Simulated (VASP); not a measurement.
# ScCo (Pm-3m) in VASP: single point with r2SCAN

Aim: the single point of ScCo with r2SCAN.

Program: VASP 6.6.1. These are calculated values, not measurements. Logs are shortened: lines on timing, memory, paths and dates and some standing lists are left out, and cuts for length are marked.

## Step 1: The cell of the first run

Symmetry: Pm-3m, No. 221, cubic system. Conventional cell: a = 3.145 Å, b = 3.145 Å, c = 3.145 Å, α = 90.00°, β = 90.00°, γ = 90.00°. Sc (site symmetry m-3m) has 8 Co at 2.72 Å and 6 Sc at 3.15 Å within 3.6 Å. Within 3.6 Å of Co (site symmetry m-3m) lie 8 Sc at 2.72 Å and 6 Co at 3.15 Å.

## Step 2: Single point, r2SCAN, collinear spin, ferromagnetic start

Contents of POSCAR:

```
ScCo
1.0
    0.0000000000      3.1450000000      3.1450000000
    3.1450000000      0.0000000000      0.0000000000
    0.0000000000      3.1450000000     -3.1450000000
Sc Co
2 2
Direct
    0.5000000000      0.5000000000      0.0000000000
    0.0000000000      0.5000000000      0.5000000000
    0.0000000000      0.0000000000      0.0000000000
    0.5000000000      0.0000000000      0.5000000000
```

Contents of INCAR.step1:

```
SYSTEM = ScCo
PREC = Accurate
ENCUT = 520
ISMEAR = -1
SIGMA = 0.05
LREAL = .False.
LASPH = .True.
NELM = 150
ISPIN = 2
MAGMOM = 0 0 2 2
LMAXMIX = 4
NBANDS = 32
GGA = PE
ALGO = Normal
EDIFF = 1E-4
LWAVE = .True.
LCHARG = .False.
```

Contents of INCAR.step2:

```
SYSTEM = ScCo
PREC = Accurate
ENCUT = 520
EDIFF = 1E-6
ISMEAR = -1
SIGMA = 0.05
LREAL = .False.
LASPH = .True.
NELM = 150
ALGO = Normal
ISIF = 2
LWAVE = .False.
LCHARG = .False.
ISPIN = 2
MAGMOM = 0 0 2 2
LORBIT = 11
LMAXMIX = 4
METAGGA = R2SCAN
LMIXTAU = .True.
NBANDS = 32
ISTART = 1
```

Contents of KPOINTS:

```
regular mesh
0
Gamma
  6 8 6
  0 0 0
```

Potentials or basis: VASP PAW PBE potentials, release 64 (Sc_sv, Co).

Run with:

```sh
> cat potpaw_PBE.64/Sc_sv/POTCAR potpaw_PBE.64/Co/POTCAR > POTCAR
> cp INCAR.step1 INCAR
> mpirun -np 1 vasp_std > vasp.out
> cp INCAR.step2 INCAR
> mpirun -np 1 vasp_std > vasp.out
```

OUTCAR:

```text
SYSTEM = ScCo
   PREC = Accurate
   ENCUT = 520
   EDIFF = 1E-6
   ISMEAR = -1
   LREAL = .False.
   LASPH = .True.
   NELM = 150
   ISIF = 2
   ISPIN = 2
   LORBIT = 11
   METAGGA = R2SCAN
   ISTART = 1

 ion  position               nearest neighbor table
   1  0.500  0.500  0.000-   3 2.72   4 2.72   4 2.72   3 2.72   4 2.72   4 2.72   3 2.72   3 2.72
                             2 3.15   2 3.15   2 3.15   2 3.15
   2  0.000  0.500  0.500-   3 2.72   4 2.72   3 2.72   3 2.72   4 2.72   3 2.72   4 2.72   4 2.72
                             1 3.15   1 3.15   1 3.15   1 3.15
   3  0.000  0.000  0.000-   1 2.72   2 2.72   2 2.72   1 2.72   2 2.72   2 2.72   1 2.72   1 2.72

   4  0.500  0.000  0.500-   1 2.72   2 2.72   1 2.72   1 2.72   2 2.72   1 2.72   2 2.72   2 2.72

  LATTYP: Found a simple tetragonal cell.
 ALAT       =     4.4477016537
 C/A-ratio  =     0.7071067812

  Lattice vectors:

 A1 = (   0.0000000000,  -3.1450000000,  -3.1450000000)
 A2 = (   0.0000000000,   3.1450000000,  -3.1450000000)
 A3 = (   3.1450000000,   0.0000000000,   0.0000000000)

Analysis of symmetry for initial positions (statically):
=====================================================================
 Subroutine PRICEL returns following result:

  LATTYP: Found a simple cubic cell.
 ALAT       =     3.1450000000
[... 12 lines left out ...]
 Subroutine GETGRP returns: Found 16 space group operations
 (whereof 16 operations were pure point group operations)
 out of a pool of 16 trial point group operations.

The static configuration has the point symmetry D_4h.

Analysis of symmetry for dynamics (positions and initial velocities):
=====================================================================
 Subroutine PRICEL returns following result:

  LATTYP: Found a simple cubic cell.
 ALAT       =     3.1450000000
[... 12 lines left out ...]
 Subroutine GETGRP returns: Found 16 space group operations
 (whereof 16 operations were pure point group operations)
 out of a pool of 16 trial point group operations.

The dynamic configuration has the point symmetry D_4h.

Analysis of structural, dynamic, and magnetic symmetry:
=====================================================================
 Subroutine PRICEL returns following result:

  LATTYP: Found a simple cubic cell.
 ALAT       =     3.1450000000
[... 12 lines left out ...]
 Subroutine GETGRP returns: Found 16 space group operations
 (whereof 16 operations were pure point group operations)
 out of a pool of 16 trial point group operations.

The overall configuration has the point symmetry D_4h.

 Subroutine INISYM returns: Found 16 space group operations
 (whereof 16 operations are pure point group operations),
 and found     2 'primitive' translations

[... 125 lines left out ...]
 spin polarized calculation
  energy-cutoff  :      520.00
  volume of cell :       62.21
 maximum number of plane-waves:      1700
 NGX is ok and might be reduce to    36
   NGX = 17   NGY = 11   NGZ = 17

 number of electron      39.9999993 magnetization       0.5379008

 Free energy of the ion-electron system (eV)
  ---------------------------------------------------
  ext. energy  EPLUGINS =         0.00000000
  ---------------------------------------------------
  free energy    TOTEN  =       -50.43124918 eV

  energy without entropy =      -50.41929772  energy(sigma->0) =      -50.42527345

 E-fermi :   6.2771     XC(G=0): -12.5590

 val. band max:        6.2703377863   @ k =   0.1667   0.3750   0.1667
 cond. band min:       6.2811341279   @ k =   0.1667   0.5000   0.0000
 fundamental gap:      0.0107963416
 Fermi energy:         6.2770641367

 spin component 1

 k-point     1 :       0.0000    0.0000    0.0000
  band No.  band energies     occupation
      1     -44.1388      1.00000
      2     -44.0742      1.00000
      3     -21.9543      1.00000
      4     -21.9543      1.00000
      5     -21.6786      1.00000
      6     -21.6783      1.00000
[... 829 lines left out ...]
     31      12.4373      0.00000
     32      14.2993      0.00000

 [... further k-points ...]

 spin component 2

 k-point     1 :       0.0000    0.0000    0.0000
  band No.  band energies     occupation
      1     -44.5493      1.00000
      2     -44.4782      1.00000
      3     -22.3858      1.00000
      4     -22.3858      1.00000
      5     -22.0835      1.00000
      6     -22.0835      1.00000
[... 829 lines left out ...]
     31      12.0499      0.00000
     32      13.9917      0.00000

 [... further k-points ...]

------------------------ aborting loop because EDIFF is reached ----------------------------------------

  FORCE on cell =-STRESS in cart. coord.  units (eV):
  Direction    XX          YY          ZZ          XY          YZ          ZX
  --------------------------------------------------------------------------------------
  -------------------------------------------------------------------------------------
  Total        0.0459203     -0.2654585     -0.2654585      0.0000000      0.0000000     -0.0000000
  in kB        1.1825595     -6.8362081     -6.8362081      0.0000000      0.0000000     -0.0000000
  external PRESSURE =      -4.1632855 kB  Pullay stress =       0.0000000 kB

 VOLUME and BASIS-vectors are now :
 -----------------------------------------------------------------------------
  energy-cutoff  :      520.00
  volume of cell :       62.21
      direct lattice vectors                 reciprocal lattice vectors
     0.000000000  3.145000000  3.145000000     0.000000000  0.158982512  0.158982512
     3.145000000  0.000000000  0.000000000     0.317965024  0.000000000  0.000000000
     0.000000000  3.145000000 -3.145000000     0.000000000  0.158982512 -0.158982512

 POSITION                                       TOTAL-FORCE (eV/Angst)
 -----------------------------------------------------------------------------------
      1.57250      1.57250      1.57250         0.000000     -0.000000     -0.000000
      1.57250      1.57250     -1.57250        -0.000000     -0.000000     -0.000000
      0.00000      0.00000      0.00000         0.000000     -0.000000     -0.000000
      0.00000      3.14500      0.00000         0.000000      0.000000      0.000000
 -----------------------------------------------------------------------------------
    total drift:                                0.000000      0.000000     -0.000000

  FREE ENERGIE OF THE ION-ELECTRON SYSTEM (eV)
  ---------------------------------------------------
  free  energy   TOTEN  =       -50.4312491822 eV

  energy  without entropy=      -50.4192977153  energy(sigma->0) =      -50.42527345

 total charge

# of ion       s       p       d       tot
------------------------------------------
    1        2.262   6.185   1.094   9.540
    2        2.262   6.185   1.094   9.540
    3        0.534   0.347   7.330   8.211
    4        0.534   0.347   7.330   8.211
--------------------------------------------------
tot          5.592  13.064  16.847  35.503

 magnetization (x)

# of ion       s       p       d       tot
------------------------------------------
    1       -0.029  -0.063  -0.377  -0.469
    2       -0.029  -0.063  -0.377  -0.469
    3        0.034  -0.112   1.178   1.100
    4        0.034  -0.112   1.178   1.100
--------------------------------------------------
tot          0.010  -0.350   1.603   1.263
```

It took 4.4 min on 1 thread of Intel Xeon 6975P-C (Granite Rapids), shared host; peak memory 0.31 GiB.

What came out:

- Free energy: -50.4312 eV
- Pressure: -0.4 GPa
- Net moment: 0.54 μB per cell
- Site moments: Sc -0.47; Co +1.10 μB
- Valence electrons inside the program's atomic spheres: Sc 9.54; Co 8.21

Levels at points of the mesh, in eV from the Fermi level:
Spin up:
| k point | band 17 | band 18 | band 19 | band 20 | band 21 | band 22 | band 23 | band 24 |
| --- | --- | --- | --- | --- | --- | --- | --- | --- |
| (0.00, 0.00, 0.00) | -1.22 | -1.22 | -1.22 | -0.18 | 1.66 | 1.66 | 2.17 | 2.17 |
| (0.50, 0.00, 0.00) | -1.48 | -1.48 | -1.23 | -1.23 | 1.76 | 1.76 | 2.09 | 2.09 |
| (0.00, 0.50, 0.00) | -1.27 | -1.27 | -1.03 | -0.43 | -0.43 | -0.43 | -0.39 | 1.60 |
| (0.50, 0.50, 0.00) | -1.68 | -1.68 | -0.58 | -0.58 | -0.03 | -0.03 | 1.55 | 1.55 |
| (0.50, 0.00, 0.50) | -1.38 | -1.38 | -1.02 | -1.02 | -0.39 | -0.39 | 1.60 | 1.60 |
| (0.50, 0.50, 0.50) | -1.29 | -1.29 | -0.18 | -0.18 | 1.65 | 1.65 | 1.66 | 1.66 |
Spin down:
```
           k point  band 18  band 19  band 20  band 21  band 22  band 23
(0.00, 0.00, 0.00)    -0.48     0.82     0.82     1.64     1.84     2.66
(0.50, 0.00, 0.00)    -0.60    -0.49    -0.49     2.26     2.26     2.36
(0.00, 0.50, 0.00)    -0.65    -0.28    -0.21     0.89     1.67     1.69
(0.50, 0.50, 0.00)    -0.84    -0.60    -0.60     1.79     1.79     2.22
(0.50, 0.00, 0.50)    -0.26    -0.20    -0.20     0.90     0.90     1.94
(0.50, 0.50, 0.50)     0.82     0.82     0.82     1.65     1.65     1.83
```

Caveat: the PAW data sets were made with another functional, which shifts forces and pressure a little.
